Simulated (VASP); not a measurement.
# RbAlF4: NMR shieldings

Wanted: the shieldings and field gradients at the nuclei of RbAlF4. The cell has space group P4/mmm. The start is a cell from a database of measured crystal structures.

Program: VASP 6.6.1. Level of theory: LDA; plane waves and PAW (Rb_sv, Al, F), in the first sound run; inputs show where later runs differ. Results are calculated unless marked as measured.

**1. Starting point**

It takes space group P4/mmm (No. 123, tetragonal). The conventional cell has a = 3.659 Å, b = 3.659 Å, c = 6.306 Å, α = 90.00°, β = 90.00°, γ = 90.00°. Nearest to Rb lie 16 F at 2.94 to 3.65 Å and 4 Rb at 3.66 Å. Nearest to Al lie 6 F at 1.75 to 1.83 Å. F has 1 Al at 1.75 Å and 4 Rb at 2.94 Å nearest. F has 2 Al at 1.83 Å and 4 Rb at 3.65 Å nearest. Farther neighbours and most contacts between anions are not listed.

Coordinates:

```xyz
6
Lattice="3.6586 0.0000 0.0000 0.0000 3.6586 0.0000 0.0000 0.0000 6.3061" Properties=species:S:1:pos:R:3 pbc="T T T"
Rb    1.8293    1.8293    3.1530
Al    0.0000    0.0000    0.0000
F     0.0000    0.0000    4.5593
F     0.0000    0.0000    1.7468
F     0.0000    1.8293    0.0000
F     1.8293    0.0000    0.0000
```

**2. Ground state**

A ground-state run shows first whether the cell has a gap, which the next steps need; its size sets how fine their mesh has to be.

File INCAR:

```
SYSTEM = RbAlF4
PREC = Accurate
ENCUT = 520
EDIFF = 1E-07
NELM = 100
ISMEAR = 0
SIGMA = 0.01
LREAL = .FALSE.
ALGO = Normal
GGA = CA
NBANDS = 26
LORBIT = 11
LWAVE = .FALSE.
LCHARG = .FALSE.
KPAR = 2
```

File POSCAR:

```
RbAlF4
1.0
    3.6586000000      0.0000000000      0.0000000000
    0.0000000000      3.6586000000      0.0000000000
    0.0000000000      0.0000000000      6.3061000000
Rb Al F
1 1 4
Direct
    0.5000000000      0.5000000000      0.5000000000
    0.0000000000      0.0000000000      0.0000000000
    0.0000000000      0.0000000000      0.7230000000
    0.0000000000      0.0000000000      0.2770000000
    0.0000000000      0.5000000000      0.0000000000
    0.5000000000      0.0000000000      0.0000000000
```

File KPOINTS:

```
Automatic mesh
0
Gamma
5 5 3
0 0 0
```

The projector-augmented-wave data sets are Rb_sv, Al and F (PBE family, release 64).

On the command line:

```sh
> mpirun -np 2 vasp_std
```

The program printed:

```text
[banner, memory and clock lines left out]
running    2 mpi-ranks, on    1 nodes
 distrk:  each k-point on    1 cores,    2 groups
 distr:  one band on    1 cores,    1 groups

 POSCAR found type information on POSCAR RbAlF
 POSCAR found :  3 types and       6 ions
|                                                                             |
|               ----> ADVICE to this user running VASP <----                  |
|                                                                             |
|     You enforced a specific xc type in the INCAR file but a different       |
|     [... a line on the potential file left out ...]
|     I HOPE YOU KNOW WHAT YOU ARE DOING!                                     |
|                                                                             |

 LDA part: xc-table for (Slater(with rela. corr.)+CA(PZ))
 , standard interpolation
 POSCAR, INCAR and KPOINTS ok, starting setup
 FFT: planning ... GRIDC
 FFT: planning ... GRID_SOFT
 FFT: planning ... GRID
 WAVECAR not read
 entering main loop
       N       E                     dE             d eps       ncg     rms          rms(c)
DAV:   1     0.257017694481E+03    0.25702E+03   -0.21986E+04   632   0.144E+03
DAV:   2    -0.251496930563E+02   -0.28217E+03   -0.27699E+03   774   0.327E+02
DAV:   3    -0.374405102502E+02   -0.12291E+02   -0.12258E+02   816   0.736E+01
DAV:   4    -0.377528549068E+02   -0.31234E+00   -0.31190E+00   926   0.801E+00
DAV:   5    -0.377587625860E+02   -0.59077E-02   -0.59064E-02   792   0.794E-01    0.897E+00
DAV:   6    -0.354465373601E+02    0.23122E+01   -0.88952E+00   696   0.223E+01    0.369E+00
DAV:   7    -0.353846034570E+02    0.61934E-01   -0.47822E-01   786   0.418E+00    0.211E+00
DAV:   8    -0.353366771196E+02    0.47926E-01   -0.79730E-02   766   0.238E+00    0.517E-01
DAV:   9    -0.353309179834E+02    0.57591E-02   -0.15827E-02   822   0.983E-01    0.181E-01
DAV:  10    -0.353311496884E+02   -0.23171E-03   -0.23603E-03   780   0.328E-01    0.982E-02
DAV:  11    -0.353311952852E+02   -0.45597E-04   -0.48798E-04   836   0.213E-01    0.290E-02
DAV:  12    -0.353311814995E+02    0.13786E-04   -0.95447E-05   726   0.860E-02    0.539E-03
DAV:  13    -0.353311824492E+02   -0.94964E-06   -0.13485E-05   724   0.261E-02    0.534E-03
DAV:  14    -0.353311820419E+02    0.40728E-06   -0.28979E-06   794   0.156E-02    0.112E-03
DAV:  15    -0.353311820562E+02   -0.14366E-07   -0.18493E-07   516   0.330E-03
   1 F= -.35331182E+02 E0= -.35331182E+02  d E =-.388503E-12
```

The job ended after 6.4 s (2 MPI ranks of AMD EPYC 9R45, shared host; peak memory 0.29 GiB).

Lines that name or quote the potential files are left out of all logs, and their timing lines are given in words.

From OUTCAR (step 2):

```text
ion  position               nearest neighbor table
   1  0.500  0.500  0.500-   3 2.94   4 2.94   3 2.94   4 2.94   3 2.94   4 2.94   3 2.94   4 2.94
                             6 3.65   6 3.65   5 3.65   6 3.65   5 3.65   5 3.65   5 3.65   6 3.65
   2  0.000  0.000  0.000-   3 1.75   4 1.75   5 1.83   6 1.83   5 1.83   6 1.83   1 4.08   1 4.08
                             1 4.08   1 4.08   1 4.08   1 4.08   1 4.08   1 4.08
   3  0.000  0.000  0.723-   2 1.75   1 2.94   1 2.94   1 2.94   1 2.94
   4  0.000  0.000  0.277-   2 1.75   1 2.94   1 2.94   1 2.94   1 2.94
   5  0.000  0.500  0.000-   2 1.83   2 1.83   1 3.65   1 3.65   1 3.65   1 3.65
   6  0.500  0.000  0.000-   2 1.83   2 1.83   1 3.65   1 3.65   1 3.65   1 3.65

  LATTYP: Found a simple tetragonal cell.
 ALAT       =     3.6586000000
 C/A-ratio  =     1.7236374570

 Subroutine GETGRP returns: Found 16 space group operations
 (whereof 16 operations were pure point group operations)

The static configuration has the point symmetry D_4h.

 Found     12 irreducible k-points:

   k-points           NKPTS =     12   k-points in BZ     NKDIM =     12   number of bands    NBANDS=     26

   dimension x,y,z NGX =    28 NGY =   28 NGZ =   48
   dimension x,y,z NGXF=    56 NGYF=   56 NGZF=   96

   ENCUT  =  520.0 eV  38.22 Ry    6.18 a.u.   6.80  6.80 11.73*2*pi/ulx,y,z

   NELECT =      40.0000    total number of electrons

 k-points in reciprocal lattice and weights: Automatic mesh
   0.00000000  0.00000000  0.00000000       0.013
   0.20000000  0.00000000  0.00000000       0.053
   0.40000000  0.00000000  0.00000000       0.053
   0.20000000  0.20000000  0.00000000       0.053
   0.40000000  0.20000000  0.00000000       0.107
   0.40000000  0.40000000  0.00000000       0.053
   0.00000000  0.00000000  0.33333333       0.027
   0.20000000  0.00000000  0.33333333       0.107
   0.40000000  0.00000000  0.33333333       0.107
   0.20000000  0.20000000  0.33333333       0.107
   0.40000000  0.20000000  0.33333333       0.213
   0.40000000  0.40000000  0.33333333       0.107

 average (electrostatic) potential at core
       1 -36.2422       2 -77.3899       3 -77.1105       4 -77.1105       5 -78.0599
       6 -78.0599

 E-fermi :  -1.6936

 k-point     1 :       0.0000    0.0000    0.0000
  band No.  band energies     occupation
    ...
     16      -2.6304      2.00000
     17      -2.6304      2.00000
     18      -2.3922      2.00000
     19      -2.1690      2.00000
     20      -2.1690      2.00000
     21       5.0982      0.00000
     22       7.0436      0.00000
     23       7.8306      0.00000
     24       9.7518      0.00000
     25      10.1409      0.00000
    ...

 k-point     2 :       0.2000    0.0000    0.0000
  band No.  band energies     occupation
    ...
     16      -2.6056      2.00000
     17      -2.5531      2.00000
     18      -2.4497      2.00000
     19      -2.2286      2.00000
     20      -2.0749      2.00000
     21       5.9135      0.00000
     22       7.5080      0.00000
     23       8.4186      0.00000
     24       9.4555      0.00000
     25      10.1883      0.00000
    ...

 k-point     3 :       0.4000    0.0000    0.0000
  band No.  band energies     occupation
    ...
     16      -2.7490      2.00000
     17      -2.6087      2.00000
     18      -2.5650      2.00000
     19      -2.3274      2.00000
     20      -1.7388      2.00000
     21       7.4033      0.00000
     22       7.9278      0.00000
     23       8.5015      0.00000
     24       9.4217      0.00000
     25      11.1096      0.00000
    ...

  Total       -1.7107583     -1.7107583     -0.5362884      0.0000000     -0.0000000      0.0000000
  in kB      -32.4719615    -32.4719615    -10.1793089      0.0000000     -0.0000000      0.0000000
  external PRESSURE =     -25.0410773 kB  Pullay stress =       0.0000000 kB

  energy-cutoff  :      520.00
  volume of cell :       84.41
      direct lattice vectors                 reciprocal lattice vectors
     3.658600000  0.000000000  0.000000000     0.273328596  0.000000000  0.000000000
     0.000000000  3.658600000  0.000000000     0.000000000  0.273328596  0.000000000
     0.000000000  0.000000000  6.306100000     0.000000000  0.000000000  0.158576616

 POSITION                                       TOTAL-FORCE (eV/Angst)
 -----------------------------------------------------------------------------------
      1.82930      1.82930      3.15305         0.000000      0.000000      0.000000
      0.00000      0.00000      0.00000         0.000000      0.000000      0.000000
      0.00000      0.00000      4.55931        -0.000000      0.000000     -0.460874
      0.00000      0.00000      1.74679         0.000000      0.000000      0.460874
      0.00000      1.82930      0.00000         0.000000      0.000000      0.000000
      1.82930      0.00000      0.00000         0.000000      0.000000      0.000000
 -----------------------------------------------------------------------------------
    total drift:                                0.000000      0.000000     -0.000000

  FREE ENERGIE OF THE ION-ELECTRON SYSTEM (eV)
  ---------------------------------------------------
  free  energy   TOTEN  =       -35.3311820562 eV

  energy  without entropy=      -35.3311820562  energy(sigma->0) =      -35.33118206

 total charge
# of ion       s       p       d       tot
------------------------------------------
    1        1.930   5.363   0.018   7.311
    2        0.287   0.398   0.000   0.685
    3        1.725   4.389   0.000   6.115
    4        1.725   4.389   0.000   6.115
    5        1.722   4.426   0.000   6.149
    6        1.722   4.426   0.000   6.149
--------------------------------------------------
tot          9.112  23.392   0.018  32.522

[... 3 further parts left out ...]
```

The gap is read on the k-mesh alone, so it is an upper bound where the band edges lie off the mesh. The PAW data sets were made with PBE, though LDA sets exist; this is a small mismatch.

A gap read on the k-mesh alone can miss the band edges.

Numbers from this step:

- free energy (TOTEN): -35.33 eV
- Fermi energy: -1.694 eV
- pressure: -2.504 GPa
- gap on the k-mesh: 6.837 eV
- least direct gap on the k-mesh: 7.267 eV

The cell has a gap of 6.84 eV on this mesh and a pressure of -2.5 GPa, which holds the misfit of the given cell and coordinates with this functional, and any error of cutoff, mesh and data sets. Spin-orbit coupling is left out, which can shift or reorder these edges. Forces of up to 0.46 eV/Å remain in these settings, with PBE data sets under LDA.

[end of part 1 of 3]

[Lines on the potential files, build, host, timing and source positions are cut from VASP's logs without a mark.]

[Logs are printed without paths, hosts, clocks, repeated set-up lines and the standing remarks that a program may print on its own settings, such as how far it seeks lower states.]

[Hosts, paths, dates, database ids (printed as entryN), source tags and the programs' standing remarks are cut or masked in the printed files.]
